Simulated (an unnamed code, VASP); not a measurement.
## InAs in two plane-wave programs

One calculation is typed for both programs; each brings its own data sets. How far apart do they land? The cell is taken from a series of runs on this material, whose earlier steps may have relaxed, scaled, displaced or heated it; both programs get it as it stands.

Program: the unnamed code. Level of theory: plane waves, with VASP 6.6.1 beside it; LDA. Results are calculated unless marked as measured.

## (1) Set-up

The structure is cubic, space group F-43m (No. 216). Conventional cell: a = 5.944 Å, b = 5.944 Å, c = 5.944 Å, α = 90.00°, β = 90.00°, γ = 90.00°. Nearest to As lie 4 In at 2.57 Å. Nearest to In lie 4 As at 2.57 Å. Farther neighbours are not listed.

Coordinates:

```cif
data_structure
_symmetry_space_group_name_H-M 'F-43m'
_symmetry_Int_Tables_number 216
_cell_length_a 5.9441
_cell_length_b 5.9441
_cell_length_c 5.9441
_cell_angle_alpha 90.000
_cell_angle_beta 90.000
_cell_angle_gamma 90.000
_cell_volume 210.02
loop_
_atom_site_label
_atom_site_type_symbol
_atom_site_symmetry_multiplicity
_atom_site_Wyckoff_symbol
_atom_site_fract_x
_atom_site_fract_y
_atom_site_fract_z
_atom_site_occupancy
As1 As 4 a 0.00000 0.00000 0.00000 1
In1 In 4 c 0.25000 0.25000 0.25000 1
```

## (2) VASP: zone-centre phonons, LDA

Second derivatives magnify differences that forces hide, and they need a tight electronic threshold.

Lines of VASP's logs that name or quote its potential files are left out.

File INCAR:

```
SYSTEM = InAs
PREC = Accurate
ENCUT = 500
EDIFF = 1E-08
NELM = 120
ISMEAR = 0
SIGMA = 0.015
LREAL = .FALSE.
ALGO = Normal
GGA = CA
NBANDS = 15
LORBIT = 11
LWAVE = .FALSE.
LCHARG = .FALSE.
ISIF = 2
ISYM = 2
IBRION = 8
LASPH = .TRUE.
GGA_COMPAT = .FALSE.
EFERMI = MIDGAP
KPAR = 2
```

File POSCAR:

```
InAs
1.0
   -0.0005610988      2.9717903512      2.9717903512
    2.9717903512     -0.0005610988      2.9717903512
    2.9717903512      2.9717903512     -0.0005610988
As In
1 1
Direct
    0.7499729673      0.7499729673      0.7499729673
    0.0000270327      0.0000270327      0.0000270327
```

File KPOINTS:

```
Points of the shifted mesh
1728
Reciprocal
 0.0416666667  0.0416666667  0.0416666667 1
 0.0416666667  0.0416666667  0.1250000000 1
 0.0416666667  0.0416666667  0.2083333333 1
 0.0416666667  0.0416666667  0.2916666667 1
 0.0416666667  0.0416666667  0.3750000000 1
 0.0416666667  0.0416666667  0.4583333333 1
 0.0416666667  0.0416666667  0.5416666667 1
 0.0416666667  0.0416666667  0.6250000000 1
 0.0416666667  0.0416666667  0.7083333333 1
 0.0416666667  0.0416666667  0.7916666667 1
 0.0416666667  0.0416666667  0.8750000000 1
 0.0416666667  0.0416666667  0.9583333333 1
 0.0416666667  0.1250000000  0.0416666667 1
 0.0416666667  0.1250000000  0.1250000000 1
 0.0416666667  0.1250000000  0.2083333333 1
 0.0416666667  0.1250000000  0.2916666667 1
 0.0416666667  0.1250000000  0.3750000000 1
 0.0416666667  0.1250000000  0.4583333333 1
 0.0416666667  0.1250000000  0.5416666667 1
 0.0416666667  0.1250000000  0.6250000000 1
 0.0416666667  0.1250000000  0.7083333333 1
 0.0416666667  0.1250000000  0.7916666667 1
 0.0416666667  0.1250000000  0.8750000000 1
 0.0416666667  0.1250000000  0.9583333333 1
 0.0416666667  0.2083333333  0.0416666667 1
 0.0416666667  0.2083333333  0.1250000000 1
 0.0416666667  0.2083333333  0.2083333333 1
 0.0416666667  0.2083333333  0.2916666667 1
 0.0416666667  0.2083333333  0.3750000000 1
 0.0416666667  0.2083333333  0.4583333333 1
 0.0416666667  0.2083333333  0.5416666667 1
 0.0416666667  0.2083333333  0.6250000000 1
 0.0416666667  0.2083333333  0.7083333333 1
 0.0416666667  0.2083333333  0.7916666667 1
 0.0416666667  0.2083333333  0.8750000000 1
 0.0416666667  0.2083333333  0.9583333333 1
 0.0416666667  0.2916666667  0.0416666667 1
 0.0416666667  0.2916666667  0.1250000000 1
 0.0416666667  0.2916666667  0.2083333333 1
 0.0416666667  0.2916666667  0.2916666667 1
 0.0416666667  0.2916666667  0.3750000000 1
 0.0416666667  0.2916666667  0.4583333333 1
 0.0416666667  0.2916666667  0.5416666667 1
 0.0416666667  0.2916666667  0.6250000000 1
 0.0416666667  0.2916666667  0.7083333333 1
 0.0416666667  0.2916666667  0.7916666667 1
 0.0416666667  0.2916666667  0.8750000000 1
 0.0416666667  0.2916666667  0.9583333333 1
 0.0416666667  0.3750000000  0.0416666667 1
 0.0416666667  0.3750000000  0.1250000000 1
 0.0416666667  0.3750000000  0.2083333333 1
 0.0416666667  0.3750000000  0.2916666667 1
 0.0416666667  0.3750000000  0.3750000000 1
 0.0416666667  0.3750000000  0.4583333333 1
 0.0416666667  0.3750000000  0.5416666667 1
 0.0416666667  0.3750000000  0.6250000000 1
 0.0416666667  0.3750000000  0.7083333333 1
 0.0416666667  0.3750000000  0.7916666667 1
 0.0416666667  0.3750000000  0.8750000000 1
 0.0416666667  0.3750000000  0.9583333333 1
 0.0416666667  0.4583333333  0.0416666667 1
 0.0416666667  0.4583333333  0.1250000000 1
 0.0416666667  0.4583333333  0.2083333333 1
 0.0416666667  0.4583333333  0.2916666667 1
 0.0416666667  0.4583333333  0.3750000000 1
 0.0416666667  0.4583333333  0.4583333333 1
 0.0416666667  0.4583333333  0.5416666667 1
 0.0416666667  0.4583333333  0.6250000000 1
 0.0416666667  0.4583333333  0.7083333333 1
 0.0416666667  0.4583333333  0.7916666667 1
 0.0416666667  0.4583333333  0.8750000000 1
 0.0416666667  0.4583333333  0.9583333333 1
 0.0416666667  0.5416666667  0.0416666667 1
 0.0416666667  0.5416666667  0.1250000000 1
 0.0416666667  0.5416666667  0.2083333333 1
 0.0416666667  0.5416666667  0.2916666667 1
 0.0416666667  0.5416666667  0.3750000000 1
 0.0416666667  0.5416666667  0.4583333333 1
 0.0416666667  0.5416666667  0.5416666667 1
 0.0416666667  0.5416666667  0.6250000000 1
 0.0416666667  0.5416666667  0.7083333333 1
 0.0416666667  0.5416666667  0.7916666667 1
 0.0416666667  0.5416666667  0.8750000000 1
 0.0416666667  0.5416666667  0.9583333333 1
 0.0416666667  0.6250000000  0.0416666667 1
 0.0416666667  0.6250000000  0.1250000000 1
 0.0416666667  0.6250000000  0.2083333333 1
 0.0416666667  0.6250000000  0.2916666667 1
 0.0416666667  0.6250000000  0.3750000000 1
 0.0416666667  0.6250000000  0.4583333333 1
 0.0416666667  0.6250000000  0.5416666667 1
 0.0416666667  0.6250000000  0.6250000000 1
 0.0416666667  0.6250000000  0.7083333333 1
 0.0416666667  0.6250000000  0.7916666667 1
 0.0416666667  0.6250000000  0.8750000000 1
 0.0416666667  0.6250000000  0.9583333333 1
 0.0416666667  0.7083333333  0.0416666667 1
 0.0416666667  0.7083333333  0.1250000000 1
 0.0416666667  0.7083333333  0.2083333333 1
 0.0416666667  0.7083333333  0.2916666667 1
 0.0416666667  0.7083333333  0.3750000000 1
 0.0416666667  0.7083333333  0.4583333333 1
 0.0416666667  0.7083333333  0.5416666667 1
 0.0416666667  0.7083333333  0.6250000000 1
 0.0416666667  0.7083333333  0.7083333333 1
 0.0416666667  0.7083333333  0.7916666667 1
 0.0416666667  0.7083333333  0.8750000000 1
 0.0416666667  0.7083333333  0.9583333333 1
 0.0416666667  0.7916666667  0.0416666667 1
 0.0416666667  0.7916666667  0.1250000000 1
 0.0416666667  0.7916666667  0.2083333333 1
 0.0416666667  0.7916666667  0.2916666667 1
[... 1390 lines left out ...]
 0.8750000000  0.4583333333  0.1250000000 1
 0.8750000000  0.4583333333  0.2083333333 1
 0.8750000000  0.4583333333  0.2916666667 1
 0.8750000000  0.4583333333  0.3750000000 1
 0.8750000000  0.4583333333  0.4583333333 1
 0.8750000000  0.4583333333  0.5416666667 1
 0.8750000000  0.4583333333  0.6250000000 1
 0.8750000000  0.4583333333  0.7083333333 1
 0.8750000000  0.4583333333  0.7916666667 1
 0.8750000000  0.4583333333  0.8750000000 1
 0.8750000000  0.4583333333  0.9583333333 1
 0.8750000000  0.5416666667  0.0416666667 1
 0.8750000000  0.5416666667  0.1250000000 1
 0.8750000000  0.5416666667  0.2083333333 1
 0.8750000000  0.5416666667  0.2916666667 1
 0.8750000000  0.5416666667  0.3750000000 1
 0.8750000000  0.5416666667  0.4583333333 1
 0.8750000000  0.5416666667  0.5416666667 1
 0.8750000000  0.5416666667  0.6250000000 1
 0.8750000000  0.5416666667  0.7083333333 1
 0.8750000000  0.5416666667  0.7916666667 1
 0.8750000000  0.5416666667  0.8750000000 1
 0.8750000000  0.5416666667  0.9583333333 1
 0.8750000000  0.6250000000  0.0416666667 1
 0.8750000000  0.6250000000  0.1250000000 1
 0.8750000000  0.6250000000  0.2083333333 1
 0.8750000000  0.6250000000  0.2916666667 1
 0.8750000000  0.6250000000  0.3750000000 1
 0.8750000000  0.6250000000  0.4583333333 1
 0.8750000000  0.6250000000  0.5416666667 1
 0.8750000000  0.6250000000  0.6250000000 1
 0.8750000000  0.6250000000  0.7083333333 1
 0.8750000000  0.6250000000  0.7916666667 1
 0.8750000000  0.6250000000  0.8750000000 1
 0.8750000000  0.6250000000  0.9583333333 1
 0.8750000000  0.7083333333  0.0416666667 1
 0.8750000000  0.7083333333  0.1250000000 1
 0.8750000000  0.7083333333  0.2083333333 1
 0.8750000000  0.7083333333  0.2916666667 1
 0.8750000000  0.7083333333  0.3750000000 1
 0.8750000000  0.7083333333  0.4583333333 1
 0.8750000000  0.7083333333  0.5416666667 1
 0.8750000000  0.7083333333  0.6250000000 1
 0.8750000000  0.7083333333  0.7083333333 1
 0.8750000000  0.7083333333  0.7916666667 1
 0.8750000000  0.7083333333  0.8750000000 1
 0.8750000000  0.7083333333  0.9583333333 1
 0.8750000000  0.7916666667  0.0416666667 1
 0.8750000000  0.7916666667  0.1250000000 1
 0.8750000000  0.7916666667  0.2083333333 1
 0.8750000000  0.7916666667  0.2916666667 1
 0.8750000000  0.7916666667  0.3750000000 1
 0.8750000000  0.7916666667  0.4583333333 1
 0.8750000000  0.7916666667  0.5416666667 1
 0.8750000000  0.7916666667  0.6250000000 1
 0.8750000000  0.7916666667  0.7083333333 1
 0.8750000000  0.7916666667  0.7916666667 1
 0.8750000000  0.7916666667  0.8750000000 1
 0.8750000000  0.7916666667  0.9583333333 1
 0.8750000000  0.8750000000  0.0416666667 1
 0.8750000000  0.8750000000  0.1250000000 1
 0.8750000000  0.8750000000  0.2083333333 1
 0.8750000000  0.8750000000  0.2916666667 1
 0.8750000000  0.8750000000  0.3750000000 1
 0.8750000000  0.8750000000  0.4583333333 1
 0.8750000000  0.8750000000  0.5416666667 1
 0.8750000000  0.8750000000  0.6250000000 1
 0.8750000000  0.8750000000  0.7083333333 1
 0.8750000000  0.8750000000  0.7916666667 1
 0.8750000000  0.8750000000  0.8750000000 1
 0.8750000000  0.8750000000  0.9583333333 1
 0.8750000000  0.9583333333  0.0416666667 1
 0.8750000000  0.9583333333  0.1250000000 1
 0.8750000000  0.9583333333  0.2083333333 1
 0.8750000000  0.9583333333  0.2916666667 1
 0.8750000000  0.9583333333  0.3750000000 1
 0.8750000000  0.9583333333  0.4583333333 1
 0.8750000000  0.9583333333  0.5416666667 1
 0.8750000000  0.9583333333  0.6250000000 1
 0.8750000000  0.9583333333  0.7083333333 1
 0.8750000000  0.9583333333  0.7916666667 1
 0.8750000000  0.9583333333  0.8750000000 1
 0.8750000000  0.9583333333  0.9583333333 1
 0.9583333333  0.0416666667  0.0416666667 1
 0.9583333333  0.0416666667  0.1250000000 1
 0.9583333333  0.0416666667  0.2083333333 1
 0.9583333333  0.0416666667  0.2916666667 1
 0.9583333333  0.0416666667  0.3750000000 1
 0.9583333333  0.0416666667  0.4583333333 1
 0.9583333333  0.0416666667  0.5416666667 1
 0.9583333333  0.0416666667  0.6250000000 1
 0.9583333333  0.0416666667  0.7083333333 1
 0.9583333333  0.0416666667  0.7916666667 1
 0.9583333333  0.0416666667  0.8750000000 1
 0.9583333333  0.0416666667  0.9583333333 1
 0.9583333333  0.1250000000  0.0416666667 1
 0.9583333333  0.1250000000  0.1250000000 1
 0.9583333333  0.1250000000  0.2083333333 1
 0.9583333333  0.1250000000  0.2916666667 1
 0.9583333333  0.1250000000  0.3750000000 1
 0.9583333333  0.1250000000  0.4583333333 1
 0.9583333333  0.1250000000  0.5416666667 1
 0.9583333333  0.1250000000  0.6250000000 1
 0.9583333333  0.1250000000  0.7083333333 1
 0.9583333333  0.1250000000  0.7916666667 1
 0.9583333333  0.1250000000  0.8750000000 1
 0.9583333333  0.1250000000  0.9583333333 1
 0.9583333333  0.2083333333  0.0416666667 1
 0.9583333333  0.2083333333  0.1250000000 1
 0.9583333333  0.2083333333  0.2083333333 1
 0.9583333333  0.2083333333  0.2916666667 1
 0.9583333333  0.2083333333  0.3750000000 1
 0.9583333333  0.2083333333  0.4583333333 1
 0.9583333333  0.2083333333  0.5416666667 1
 0.9583333333  0.2083333333  0.6250000000 1
 0.9583333333  0.2083333333  0.7083333333 1
 0.9583333333  0.2083333333  0.7916666667 1
 0.9583333333  0.2083333333  0.8750000000 1
 0.9583333333  0.2083333333  0.9583333333 1
 0.9583333333  0.2916666667  0.0416666667 1
 0.9583333333  0.2916666667  0.1250000000 1
 0.9583333333  0.2916666667  0.2083333333 1
 0.9583333333  0.2916666667  0.2916666667 1
 0.9583333333  0.2916666667  0.3750000000 1
 0.9583333333  0.2916666667  0.4583333333 1
 0.9583333333  0.2916666667  0.5416666667 1
 0.9583333333  0.2916666667  0.6250000000 1
 0.9583333333  0.2916666667  0.7083333333 1
 0.9583333333  0.2916666667  0.7916666667 1
 0.9583333333  0.2916666667  0.8750000000 1
 0.9583333333  0.2916666667  0.9583333333 1
 0.9583333333  0.3750000000  0.0416666667 1
 0.9583333333  0.3750000000  0.1250000000 1
 0.9583333333  0.3750000000  0.2083333333 1
 0.9583333333  0.3750000000  0.2916666667 1
 0.9583333333  0.3750000000  0.3750000000 1
 0.9583333333  0.3750000000  0.4583333333 1
 0.9583333333  0.3750000000  0.5416666667 1
 0.9583333333  0.3750000000  0.6250000000 1
 0.9583333333  0.3750000000  0.7083333333 1
 0.9583333333  0.3750000000  0.7916666667 1
 0.9583333333  0.3750000000  0.8750000000 1
 0.9583333333  0.3750000000  0.9583333333 1
 0.9583333333  0.4583333333  0.0416666667 1
 0.9583333333  0.4583333333  0.1250000000 1
 0.9583333333  0.4583333333  0.2083333333 1
 0.9583333333  0.4583333333  0.2916666667 1
 0.9583333333  0.4583333333  0.3750000000 1
 0.9583333333  0.4583333333  0.4583333333 1
 0.9583333333  0.4583333333  0.5416666667 1
 0.9583333333  0.4583333333  0.6250000000 1
 0.9583333333  0.4583333333  0.7083333333 1
 0.9583333333  0.4583333333  0.7916666667 1
 0.9583333333  0.4583333333  0.8750000000 1
 0.9583333333  0.4583333333  0.9583333333 1
 0.9583333333  0.5416666667  0.0416666667 1
 0.9583333333  0.5416666667  0.1250000000 1
 0.9583333333  0.5416666667  0.2083333333 1
 0.9583333333  0.5416666667  0.2916666667 1
 0.9583333333  0.5416666667  0.3750000000 1
 0.9583333333  0.5416666667  0.4583333333 1
 0.9583333333  0.5416666667  0.5416666667 1
 0.9583333333  0.5416666667  0.6250000000 1
 0.9583333333  0.5416666667  0.7083333333 1
 0.9583333333  0.5416666667  0.7916666667 1
 0.9583333333  0.5416666667  0.8750000000 1
 0.9583333333  0.5416666667  0.9583333333 1
 0.9583333333  0.6250000000  0.0416666667 1
 0.9583333333  0.6250000000  0.1250000000 1
 0.9583333333  0.6250000000  0.2083333333 1
 0.9583333333  0.6250000000  0.2916666667 1
 0.9583333333  0.6250000000  0.3750000000 1
 0.9583333333  0.6250000000  0.4583333333 1
 0.9583333333  0.6250000000  0.5416666667 1
 0.9583333333  0.6250000000  0.6250000000 1
 0.9583333333  0.6250000000  0.7083333333 1
 0.9583333333  0.6250000000  0.7916666667 1
 0.9583333333  0.6250000000  0.8750000000 1
 0.9583333333  0.6250000000  0.9583333333 1
 0.9583333333  0.7083333333  0.0416666667 1
 0.9583333333  0.7083333333  0.1250000000 1
 0.9583333333  0.7083333333  0.2083333333 1
 0.9583333333  0.7083333333  0.2916666667 1
 0.9583333333  0.7083333333  0.3750000000 1
 0.9583333333  0.7083333333  0.4583333333 1
 0.9583333333  0.7083333333  0.5416666667 1
 0.9583333333  0.7083333333  0.6250000000 1
 0.9583333333  0.7083333333  0.7083333333 1
 0.9583333333  0.7083333333  0.7916666667 1
 0.9583333333  0.7083333333  0.8750000000 1
 0.9583333333  0.7083333333  0.9583333333 1
 0.9583333333  0.7916666667  0.0416666667 1
 0.9583333333  0.7916666667  0.1250000000 1
 0.9583333333  0.7916666667  0.2083333333 1
 0.9583333333  0.7916666667  0.2916666667 1
 0.9583333333  0.7916666667  0.3750000000 1
 0.9583333333  0.7916666667  0.4583333333 1
 0.9583333333  0.7916666667  0.5416666667 1
 0.9583333333  0.7916666667  0.6250000000 1
 0.9583333333  0.7916666667  0.7083333333 1
 0.9583333333  0.7916666667  0.7916666667 1
 0.9583333333  0.7916666667  0.8750000000 1
 0.9583333333  0.7916666667  0.9583333333 1
 0.9583333333  0.8750000000  0.0416666667 1
 0.9583333333  0.8750000000  0.1250000000 1
 0.9583333333  0.8750000000  0.2083333333 1
 0.9583333333  0.8750000000  0.2916666667 1
 0.9583333333  0.8750000000  0.3750000000 1
 0.9583333333  0.8750000000  0.4583333333 1
 0.9583333333  0.8750000000  0.5416666667 1
 0.9583333333  0.8750000000  0.6250000000 1
 0.9583333333  0.8750000000  0.7083333333 1
 0.9583333333  0.8750000000  0.7916666667 1
 0.9583333333  0.8750000000  0.8750000000 1
 0.9583333333  0.8750000000  0.9583333333 1
 0.9583333333  0.9583333333  0.0416666667 1
 0.9583333333  0.9583333333  0.1250000000 1
 0.9583333333  0.9583333333  0.2083333333 1
 0.9583333333  0.9583333333  0.2916666667 1
 0.9583333333  0.9583333333  0.3750000000 1
 0.9583333333  0.9583333333  0.4583333333 1
 0.9583333333  0.9583333333  0.5416666667 1
 0.9583333333  0.9583333333  0.6250000000 1
 0.9583333333  0.9583333333  0.7083333333 1
 0.9583333333  0.9583333333  0.7916666667 1
 0.9583333333  0.9583333333  0.8750000000 1
 0.9583333333  0.9583333333  0.9583333333 1
```

PAW data sets: As and In_d (LDA family, release 64).

Launch:

```console
mpirun -np 2 vasp_std
```

Numbers of over 12 decimals in the logs are rounded to 6 here.

The log of the run:

```text
[banner, memory and clock lines left out]
running    2 mpi-ranks, on    1 nodes
[...]
LDA part: xc-table for (Slater(with rela. corr.)+CA(PZ))
 , standard interpolation
 POSCAR, INCAR and KPOINTS ok, starting setup
[...]
entering main loop
       N       E                     dE             d eps       ncg     rms          rms(c)
DAV:   1     0.112846895698E+03    0.11285E+03   -0.82540E+03 52116   0.129E+03
DAV:   2    -0.151896714517E+01   -0.11437E+03   -0.10995E+03 56278   0.305E+02
DAV:   3    -0.914231551905E+01   -0.76233E+01   -0.75811E+01 66435   0.799E+01
DAV:   4    -0.933648317858E+01   -0.19417E+00   -0.19411E+00 63710   0.141E+01
DAV:   5    -0.934517257649E+01   -0.86894E-02   -0.86892E-02 77872   0.258E+00    0.512E+00
DAV:   6    -0.905656144379E+01    0.28861E+00   -0.38880E-01 82298   0.117E+01    0.283E+00
DAV:   7    -0.901286825275E+01    0.43693E-01   -0.12368E-01 71804   0.347E+00    0.693E-01
DAV:   8    -0.900951427235E+01    0.33540E-02   -0.13538E-02 68618   0.144E+00    0.265E-01
DAV:   9    -0.900937867853E+01    0.13559E-03   -0.86016E-04 66887   0.255E-01    0.170E-01
DAV:  10    -0.900939548137E+01   -0.16803E-04   -0.14114E-04 78119   0.221E-01    0.758E-02
DAV:  11    -0.900939693127E+01   -0.14499E-05   -0.44553E-05 80759   0.133E-01    0.426E-02
DAV:  12    -0.900939457240E+01    0.23589E-05   -0.57803E-06 78301   0.332E-02    0.704E-03
DAV:  13    -0.900939463406E+01   -0.61662E-07   -0.74036E-07 66050   0.565E-03    0.927E-04
DAV:  14    -0.900939462617E+01    0.78844E-08   -0.32858E-08 68936   0.285E-03
   1 F= -.90093946E+01 E0= -.90093946E+01  d E =-.214754-117
 Linear response reoptimize wavefunctions to high precision
DAV:   1    -0.900939462626E+01   -0.91177E-10   -0.34503E-09 55216   0.846E-04
DAV:   2    -0.900939462635E+01   -0.84810E-10   -0.83530E-10 37155   0.247E-04
 Linear response DOF=           2
 Linear response progress:
  Degree of freedom:   1/  2
       N       E                     dE             d eps       ncg     rms          rms(c)
RMM:   1    -0.476336655391E-01   -0.47634E-01    0.63720E-02109919   0.164E+00
RMM:   2    -0.453031221433E-01    0.23305E-02    0.16324E-03 81501   0.614E-01    0.115E-01
RMM:   3    -0.460393449365E-01   -0.73622E-03   -0.20948E-03 95114   0.260E-01    0.495E-02
RMM:   4    -0.462175528688E-01   -0.17821E-03   -0.16312E-04 97130   0.866E-02    0.109E-02
RMM:   5    -0.462497147978E-01   -0.32162E-04   -0.19876E-05100963   0.326E-02    0.507E-03
RMM:   6    -0.462327075716E-01    0.17007E-04   -0.21964E-06 98363   0.892E-03    0.158E-03
RMM:   7    -0.462320208606E-01    0.68671E-06   -0.25189E-07108297   0.293E-03    0.124E-03
RMM:   8    -0.462321982533E-01   -0.17739E-06   -0.23501E-08104221   0.115E-03    0.818E-04
RMM:   9    -0.462327900350E-01   -0.59178E-06    0.99702E-08 96348   0.469E-04    0.862E-05
RMM:  10    -0.462328981830E-01   -0.10815E-06    0.91593E-08107094   0.187E-04    0.906E-05
RMM:  11    -0.462328854833E-01    0.12700E-07   -0.67032E-08111794   0.745E-05    0.320E-05
RMM:  12    -0.462328960831E-01   -0.10600E-07    0.39492E-08105821   0.305E-05    0.990E-06
RMM:  13    -0.462328928095E-01    0.32736E-08   -0.73827E-09105961   0.167E-05    0.249E-06
 first order change of Fermi-energy   0.74074E+00
 force on displaced ion       1 direction 1 :  -8.678  -0.001  -0.001
 Linear response progress:
  Degree of freedom:   2/  2
       N       E                     dE             d eps       ncg     rms          rms(c)
RMM:   1    -0.235076864104E+00   -0.23508E+00   -0.73737E-02 70028   0.502E+00
RMM:   2    -0.237620819129E+00   -0.25440E-02   -0.14630E-02 88234   0.109E+00    0.814E-02
RMM:   3    -0.237614103674E+00    0.67155E-05   -0.16949E-03 95707   0.337E-01    0.408E-02
RMM:   4    -0.237446580264E+00    0.16752E-03   -0.15280E-04 97746   0.111E-01    0.206E-02
RMM:   5    -0.237415753163E+00    0.30827E-04   -0.25039E-05103044   0.412E-02    0.773E-03
RMM:   6    -0.237419934231E+00   -0.41811E-05   -0.31583E-06102849   0.138E-02    0.189E-03
RMM:   7    -0.237429414617E+00   -0.94804E-05   -0.12504E-07102787   0.415E-03    0.742E-04
RMM:   8    -0.237428556397E+00    0.85822E-06    0.11593E-07103486   0.175E-03    0.423E-04
[...]
RMM:  13    -0.237427260702E+00   -0.46373E-07    0.19377E-08105263   0.704E-05    0.806E-06
RMM:  14    -0.237427242268E+00    0.18434E-07    0.88337E-09115432   0.505E-05    0.144E-05
RMM:  15    -0.237427259739E+00   -0.17471E-07    0.44131E-09109808   0.415E-05    0.114E-05
RMM:  16    -0.237427259169E+00    0.57026E-09   -0.35098E-09109980   0.354E-05    0.116E-05
 first order change of Fermi-energy  -0.74073E+00
 force on displaced ion       2 direction 1 :  -8.692  -0.001  -0.001
 Linear response finished
```

Hardware: 2 MPI ranks of AMD EPYC 9R45 (Zen 5), shared host.

(Part 1 of 2 ends here.)

[Lines on the potential files, build, host, timing and source positions are cut from VASP's logs without a mark.]

[Logs are printed without paths, hosts, clocks, repeated set-up lines and the standing remarks that a program may print on its own settings, such as how far it seeks lower states.]

[Hosts, paths, dates, database ids (printed as entryN), source tags and the programs' standing remarks are cut or masked in the printed files.]

[VASP runs that did not converge can be left out without a line of their own.]
